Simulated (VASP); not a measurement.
# Rb3Na (Pm-3m) in VASP: settings compared

The runs below take Rb3Na through single point, with LDA, PBEsol+D3(BJ).

Everything below comes from runs of VASP 6.6.1. Logs are shortened: lines on timing, memory, paths and dates and some standing lists are left out, and cuts for length are marked.

## (1) The cell of the first run

The structure is cubic, space group Pm-3m (No. 221). Conventional cell: a = 6.366 Å, b = 6.366 Å, c = 6.366 Å, α = 90.00°, β = 90.00°, γ = 90.00°.

## (2) Single point, LDA

INCAR

```
PREC = Accurate ; ENCUT = 520
EDIFF = 1E-6 ; ISMEAR = -1
SIGMA = 0.05 ; LREAL = False
LASPH = True ; NELM = 80
ALGO = Normal ; ISIF = 2
LWAVE = False ; LCHARG = False
NBANDS = 25
```

KPOINTS

```
Automatic mesh
0
Gamma
  4 4 4
```

POSCAR

```
Rb3Na
1.0
    6.3663711211      0.0000000000      0.0000000000
    0.0000000000      6.3663711211      0.0000000000
    0.0000000000      0.0000000000      6.3663711211
Rb Na
3 1
Direct
    0.0000000000      0.5000000000      0.5000000000
    0.5000000000      0.0000000000      0.5000000000
    0.5000000000      0.5000000000      0.0000000000
    0.0000000000      0.0000000000      0.0000000000
```

Potentials or basis: VASP PAW LDA potentials, release 64 (Rb_sv, Na_pv).

The run is started by

```
$ cat potpaw_LDA.64/Rb_sv/POTCAR potpaw_LDA.64/Na_pv/POTCAR > POTCAR
$ mpirun -np 1 vasp_std > vasp.out
```

OUTCAR:

```text
PREC = Accurate
   ENCUT = 520
   EDIFF = 1E-6
   ISMEAR = -1
   LREAL = False
   LASPH = True
   NELM = 80
   ISIF = 2

 ion  position               nearest neighbor table
   1  0.000  0.500  0.500-   2 4.50   3 4.50   3 4.50   2 4.50   2 4.50   3 4.50   3 4.50   2 4.50

   2  0.500  0.000  0.500-   1 4.50   3 4.50   3 4.50   1 4.50   3 4.50   3 4.50   1 4.50   1 4.50

   3  0.500  0.500  0.000-   1 4.50   2 4.50   1 4.50   2 4.50   2 4.50   2 4.50   1 4.50   1 4.50

   4  0.000  0.000  0.000-

  LATTYP: Found a simple cubic cell.
 ALAT       =     6.3663711211

  Lattice vectors:

 A1 = (   6.3663711211,   0.0000000000,   0.0000000000)
 A2 = (   0.0000000000,   6.3663711211,   0.0000000000)
 A3 = (   0.0000000000,   0.0000000000,   6.3663711211)

Analysis of symmetry for initial positions (statically):
=====================================================================
 Subroutine PRICEL returns:
 Original cell was already a primitive cell.

 Routine SETGRP: Setting up the symmetry group for a
 simple cubic supercell.

 Subroutine GETGRP returns: Found 48 space group operations
 (whereof 48 operations were pure point group operations)
 out of a pool of 48 trial point group operations.

The static configuration has the point symmetry O_h .

Analysis of symmetry for dynamics (positions and initial velocities):
=====================================================================
 Subroutine PRICEL returns:
 Original cell was already a primitive cell.

 Routine SETGRP: Setting up the symmetry group for a
 simple cubic supercell.

 Subroutine GETGRP returns: Found 48 space group operations
 (whereof 48 operations were pure point group operations)
 out of a pool of 48 trial point group operations.

The dynamic configuration has the point symmetry O_h .

 Subroutine INISYM returns: Found 48 space group operations
 (whereof 48 operations are pure point group operations),
 and found     1 'primitive' translations

----------------------------------------------------------------------------------------

                                     Primitive cell

  volume of cell :     258.0334

  direct lattice vectors                    reciprocal lattice vectors
     6.366371121  0.000000000  0.000000000     0.157075354  0.000000000  0.000000000
     0.000000000  6.366371121  0.000000000     0.000000000  0.157075354  0.000000000
     0.000000000  0.000000000  6.366371121     0.000000000  0.000000000  0.157075354

  length of vectors
     6.366371121  6.366371121  6.366371121     0.157075354  0.157075354  0.157075354

  position of ions in fractional coordinates (direct lattice)
     0.000000000  0.500000000  0.500000000
     0.500000000  0.000000000  0.500000000
     0.500000000  0.500000000  0.000000000
     0.000000000  0.000000000  0.000000000

  ion indices of the primitive-cell ions
   primitive index   ion index
                 1           1
                 2           2
                 3           3
                 4           4

----------------------------------------------------------------------------------------

 KPOINTS: Automatic mesh

Automatic generation of k-mesh.
 Grid dimensions read from file:
 generate k-points for:    4    4    4

 Generating k-lattice:

  Cartesian coordinates                     Fractional coordinates (reciprocal lattice)
     0.039268839  0.000000000  0.000000000     0.250000000  0.000000000  0.000000000
     0.000000000  0.039268839  0.000000000     0.000000000  0.250000000  0.000000000
     0.000000000  0.000000000  0.039268839     0.000000000  0.000000000  0.250000000

  Length of vectors
     0.039268839  0.039268839  0.039268839

  Shift w.r.t. Gamma in fractional coordinates (k-lattice)
     0.000000000  0.000000000  0.000000000

 Subroutine IBZKPT returns following result:
 ===========================================

 Found     10 irreducible k-points:

 Following reciprocal coordinates:
            Coordinates               Weight
  0.000000  0.000000  0.000000      1.000000
  0.250000  0.000000  0.000000      6.000000
  0.500000  0.000000  0.000000      3.000000
  0.250000  0.250000  0.000000     12.000000
  0.500000  0.250000  0.000000     12.000000
  0.500000  0.500000  0.000000      3.000000
  0.250000  0.250000  0.250000      8.000000
  0.500000  0.250000  0.250000     12.000000
  0.500000  0.500000  0.250000      6.000000
  0.500000  0.500000  0.500000      1.000000
   k-points           NKPTS =     10   k-points in BZ     NKDIM =     10   number of bands    NBANDS=     25
   number of dos      NEDOS =    301   number of ions     NIONS =      4
   total plane-waves  NPLWV = 110592
   dimension x,y,z NGX =    48 NGY =   48 NGZ =   48
   dimension x,y,z NGXF=    96 NGYF=   96 NGZF=   96
   ions per type =               3   1
   NGX,Y,Z   is equivalent  to a cutoff of  12.53, 12.53, 12.53 a.u.
   NGXF,Y,Z  is equivalent  to a cutoff of  25.07, 25.07, 25.07 a.u.
 SYSTEM =  unknown system
   PREC   = accura    normal or accurate (medium, high low for compatibility)
   ISTART =      0    job   : 0-new  1-cont  2-samecut
   ICHARG =      2    charge: 1-file 2-atom 10-const
   ISPIN  =      1    spin polarized calculation?
   LNONCOLLINEAR =      F non collinear calculations
   LSORBIT =      F    spin-orbit coupling
   LASPH  =      T    aspherical Exc in radial PAW
   ENCUT  =  520.0 eV  38.22 Ry    6.18 a.u.  11.84 11.84 11.84*2*pi/ulx,y,z
   NELM   =     80;   NELMIN=  2; NELMDL= -5     # of ELM steps
   EDIFF  = 0.1E-05   stopping-criterion for ELM
   LREAL  =      F    real-space projection
   EDIFFG = 0.1E-04   stopping-criterion for IOM
   NSW    =      0    number of steps for IOM
   IBRION =     -1    ionic relax: 0-MD 1-quasi-New 2-CG
   NFREE  =      0    steps in history (QN), initial steepest desc. (CG)
   ISIF   =      2    stress and relaxation
   ISYM   =      2    0-nonsym 1-usesym 2-fastsym
   POTIM  = 0.5000    time-step for ionic-motion
   TEBEG  =    0.0;   TEEND  =   0.0 temperature during run
   PSTRESS=    0.0 pullay stress
   NELECT =      34.0000    total number of electrons
   NUPDOWN=      -1.0000    fix difference up-down
   EMIN   =  10.00;   EMAX   =-10.00  energy-range for DOS
   EFERMI =   0.00;   METHOD = LEGACY
   ISMEAR =    -1;   SIGMA  =   0.05  broadening in eV -4-tet -1-fermi 0-gaus
   EFERMI_NEDOS =   21; number of points for ismear=-14 and -15
   IALGO  =     38    algorithm
   IMIX   =      4    mixing-type and parameters
     AMIX     =   0.40;   BMIX     =  1.00
     AMIX_MAG =   1.60;   BMIX_MAG =  1.00
  volume/ion in A,a.u.               =      64.51       435.32
  Fermi-wavevector in a.u.,A,eV,Ry     =   0.833059  1.574254  9.442274  0.693988
  Thomas-Fermi vector in A             =   1.946220
   LORBIT       =      0    0 simple, 1 ext, 2 COOP (PROOUT), +10 PAW based schemes
   GGA     = CA    functional components
   LHFCALC =     F    Hartree Fock is set to
   AEXX    =    0.0000 exact exchange contribution
   IVDW    =     0    specifies the selected vdW correction
   LEPSILON=     F    determine dielectric tensor
   LRPA    =     F    only Hartree local field effects (RPA)
 non-spin polarized calculation
  energy-cutoff  :      520.00
  volume of cell :      258.03
 maximum number of plane-waves:      6984
 NGX is ok and might be reduce to    48
   NGX = 23   NGY = 23   NGZ = 23

 number of electron      33.9999992 magnetization

 Free energy of the ion-electron system (eV)
  ---------------------------------------------------
  ext. energy  EPLUGINS =         0.00000000
  ---------------------------------------------------
  free energy    TOTEN  =        -4.51188198 eV

  energy without entropy =       -4.47550030  energy(sigma->0) =       -4.49369114

 E-fermi :   0.2467     XC(G=0):  -6.3218

 val. band max:        0.1988141068   @ k =   0.2500   0.2500   0.0000
 cond. band min:       0.2847358247   @ k =   0.2500   0.2500   0.2500
 fundamental gap:      0.0859217180
 Fermi energy:         0.2466577490

 k-point     1 :       0.0000    0.0000    0.0000
  band No.  band energies     occupation
      1     -28.4265      2.00000
      2     -28.4071      2.00000
      3     -28.4071      2.00000
      4     -24.8499      2.00000
      5     -24.8499      2.00000
      6     -24.8499      2.00000
[... 17 lines left out ...]
     24       2.3436      0.00000
     25       2.3436      0.00000

 k-point     2 :       0.2500    0.0000    0.0000
  band No.  band energies     occupation
      1     -28.4240      2.00000
      2     -28.4095      2.00000
      3     -28.4071      2.00000
      4     -24.8499      2.00000
      5     -24.8499      2.00000
      6     -24.8499      2.00000
[... 17 lines left out ...]
     24       2.5049      0.00000
     25       2.7942      0.00000

 k-point     3 :       0.5000    0.0000    0.0000
  band No.  band energies     occupation
      1     -28.4200      2.00000
      2     -28.4135      2.00000
      3     -28.4070      2.00000
      4     -24.8499      2.00000
      5     -24.8499      2.00000
      6     -24.8499      2.00000
[... 17 lines left out ...]
     24       2.7614      0.00000
     25       2.9193      0.00000

 k-point     4 :       0.2500    0.2500    0.0000
  band No.  band energies     occupation
      1     -28.4218      2.00000
      2     -28.4103      2.00000
      3     -28.4085      2.00000
      4     -24.8499      2.00000
      5     -24.8499      2.00000
      6     -24.8499      2.00000
[... 17 lines left out ...]
     24       2.7589      0.00000
     25       2.7966      0.00000
[... 85 lines left out ...]
 k-point     8 :       0.5000    0.2500    0.2500
  band No.  band energies     occupation
      1     -28.4167      2.00000
      2     -28.4135      2.00000
      3     -28.4103      2.00000
      4     -24.8499      2.00000
      5     -24.8499      2.00000
      6     -24.8499      2.00000
[... 17 lines left out ...]
     24       3.1685      0.00000
     25       3.2576      0.00000

 k-point     9 :       0.5000    0.5000    0.2500
  band No.  band energies     occupation
      1     -28.4135      2.00000
      2     -28.4135      2.00000
      3     -28.4135      2.00000
      4     -24.8499      2.00000
      5     -24.8499      2.00000
      6     -24.8499      2.00000
[... 17 lines left out ...]
     24       3.6180      0.00000
     25       3.6215      0.00000

 k-point    10 :       0.5000    0.5000    0.5000
  band No.  band energies     occupation
      1     -28.4135      2.00000
      2     -28.4135      2.00000
      3     -28.4135      2.00000
      4     -24.8499      2.00000
      5     -24.8499      2.00000
      6     -24.8499      2.00000
[... 17 lines left out ...]
     24       3.9381      0.00000
     25       3.9386      0.00000

------------------------ aborting loop because EDIFF is reached ----------------------------------------

  FORCE on cell =-STRESS in cart. coord.  units (eV):
  Direction    XX          YY          ZZ          XY          YZ          ZX
  --------------------------------------------------------------------------------------
  -------------------------------------------------------------------------------------
  Total        0.0022745      0.0022745      0.0022745      0.0000000      0.0000000     -0.0000000
  in kB        0.0141227      0.0141227      0.0141227      0.0000000      0.0000000     -0.0000000
  external PRESSURE =       0.0141227 kB  Pullay stress =       0.0000000 kB

 VOLUME and BASIS-vectors are now :
 -----------------------------------------------------------------------------
  energy-cutoff  :      520.00
  volume of cell :      258.03
      direct lattice vectors                 reciprocal lattice vectors
     6.366371121  0.000000000  0.000000000     0.157075354  0.000000000  0.000000000
     0.000000000  6.366371121  0.000000000     0.000000000  0.157075354  0.000000000
     0.000000000  0.000000000  6.366371121     0.000000000  0.000000000  0.157075354

 POSITION                                       TOTAL-FORCE (eV/Angst)
 -----------------------------------------------------------------------------------
      0.00000      3.18319      3.18319         0.000000      0.000000      0.000000
      3.18319      0.00000      3.18319         0.000000      0.000000      0.000000
      3.18319      3.18319      0.00000         0.000000      0.000000      0.000000
      0.00000      0.00000      0.00000         0.000000      0.000000      0.000000
 -----------------------------------------------------------------------------------
    total drift:                                0.000000     -0.000000     -0.000000

  FREE ENERGIE OF THE ION-ELECTRON SYSTEM (eV)
  ---------------------------------------------------
  free  energy   TOTEN  =        -4.5118819791 eV

  energy  without entropy=       -4.4755003028  energy(sigma->0) =       -4.49369114
```

It took 55 s on 1 thread of Oxide Virtual Turin-like, shared host; peak memory 0.23 GiB.

Results:

```yaml
Free_energy: -4.5119 eV
Pressure: 0.0 GPa
Band_gap_on_the_k_mesh: zero (bands 17 and 18 overlap by 0.68 eV)
```

## (3) Single point, PBEsol+D3(BJ)

This run uses another cell than the first one, of 65.30 Å³/atom.

INCAR

```
PREC = Accurate ; ENCUT = 520
EDIFF = 1E-6 ; ISMEAR = -1
SIGMA = 0.05 ; LREAL = False
LASPH = True ; NELM = 60
ALGO = Normal ; ISIF = 2
LWAVE = False ; LCHARG = False
GGA = PS ; IVDW = 12
NBANDS = 25
```

KPOINTS

```
regular mesh
0
Gamma
  4 4 4
```

POSCAR

```
Rb3Na
1.0
    6.3922402683      0.0000000000      0.0000000000
    0.0000000000      6.3922402683      0.0000000000
    0.0000000000      0.0000000000      6.3922402683
Rb Na
3 1
Direct
    0.0000000000      0.5000000000      0.5000000000
    0.5000000000      0.0000000000      0.5000000000
    0.5000000000      0.5000000000      0.0000000000
    0.0000000000      0.0000000000      0.0000000000
```

Potentials or basis: VASP PAW PBE potentials, release 64 (Rb_sv, Na_pv).

The run is started by

```
$ cat potpaw_PBE.64/Rb_sv/POTCAR potpaw_PBE.64/Na_pv/POTCAR > POTCAR
$ mpirun -np 1 vasp_std > vasp.out
```

OUTCAR:

```text
PREC = Accurate
   ENCUT = 520
   EDIFF = 1E-6
   ISMEAR = -1
   LREAL = False
   LASPH = True
   NELM = 60
   ISIF = 2
   GGA = PS
   IVDW = 12
 IVDW          = 12

 ion  position               nearest neighbor table
   1  0.000  0.500  0.500-   2 4.52   3 4.52   3 4.52   2 4.52   2 4.52   3 4.52   3 4.52   2 4.52

   2  0.500  0.000  0.500-   1 4.52   3 4.52   3 4.52   1 4.52   3 4.52   3 4.52   1 4.52   1 4.52

   3  0.500  0.500  0.000-   1 4.52   2 4.52   1 4.52   2 4.52   2 4.52   2 4.52   1 4.52   1 4.52
[... 467 lines left out ...]

  FORCE on cell =-STRESS in cart. coord.  units (eV):
  Direction    XX          YY          ZZ          XY          YZ          ZX
  --------------------------------------------------------------------------------------
  -------------------------------------------------------------------------------------
  Total       0.03522     0.03522     0.03522    -0.00000     0.00000     0.00000
  in kB       0.21603     0.21603     0.21603    -0.00000     0.00000     0.00000
  external pressure =        0.22 kB  Pullay stress =        0.00 kB

 VOLUME and BASIS-vectors are now :
 -----------------------------------------------------------------------------
  energy-cutoff  :      520.00
  volume of cell :      261.19
      direct lattice vectors                 reciprocal lattice vectors
     6.392240268  0.000000000  0.000000000     0.156439677  0.000000000  0.000000000
     0.000000000  6.392240268  0.000000000     0.000000000  0.156439677  0.000000000
     0.000000000  0.000000000  6.392240268     0.000000000  0.000000000  0.156439677

 POSITION                                       TOTAL-FORCE (eV/Angst)
 -----------------------------------------------------------------------------------
      0.00000      3.19612      3.19612         0.000000      0.000000      0.000000
      3.19612      0.00000      3.19612         0.000000      0.000000      0.000000
      3.19612      3.19612      0.00000         0.000000      0.000000      0.000000
      0.00000      0.00000      0.00000         0.000000      0.000000      0.000000
 -----------------------------------------------------------------------------------
    total drift:                                0.000000     -0.000000     -0.000000

  FREE ENERGIE OF THE ION-ELECTRON SYSTEM (eV)
  ---------------------------------------------------
  free  energy   TOTEN  =        -4.8948067442 eV

  energy  without entropy=       -4.8585304281  energy(sigma->0) =       -4.87666859
```

stdout:

```text
POSCAR found type information on POSCAR RbNa
 POSCAR found :  2 types and       4 ions
 scaLAPACK will be used
 -----------------------------------------------------------------------------
|                                                                             |
|                                                                             |
|     You enforced a specific xc type in the INCAR file but a different       |
|     I HOPE YOU KNOW WHAT YOU ARE DOING!                                     |
|                                                                             |
 -----------------------------------------------------------------------------

 LDA part: xc-table for (Slater+PW92), standard interpolation
 POSCAR, INCAR and KPOINTS ok, starting setup
 FFT: planning ... GRIDC
 FFT: planning ... GRID_SOFT
 FFT: planning ... GRID
 WAVECAR not read
 entering main loop
```

Wall time 55 s (1 thread of Oxide Virtual Turin-like, shared host); peak memory 0.27 GiB.

Results:

- Free energy: -4.8948 eV
- Pressure: 0.0 GPa
- Band gap on the k mesh: zero (bands 17 and 18 overlap by 0.74 eV)
- Dispersion energy per atom: -0.147 eV

Caveat: the PAW data sets were made with another functional, which shifts forces and pressure a little.

The gap in the log of VASP goes by the Fermi energy; the results here count the filled bands.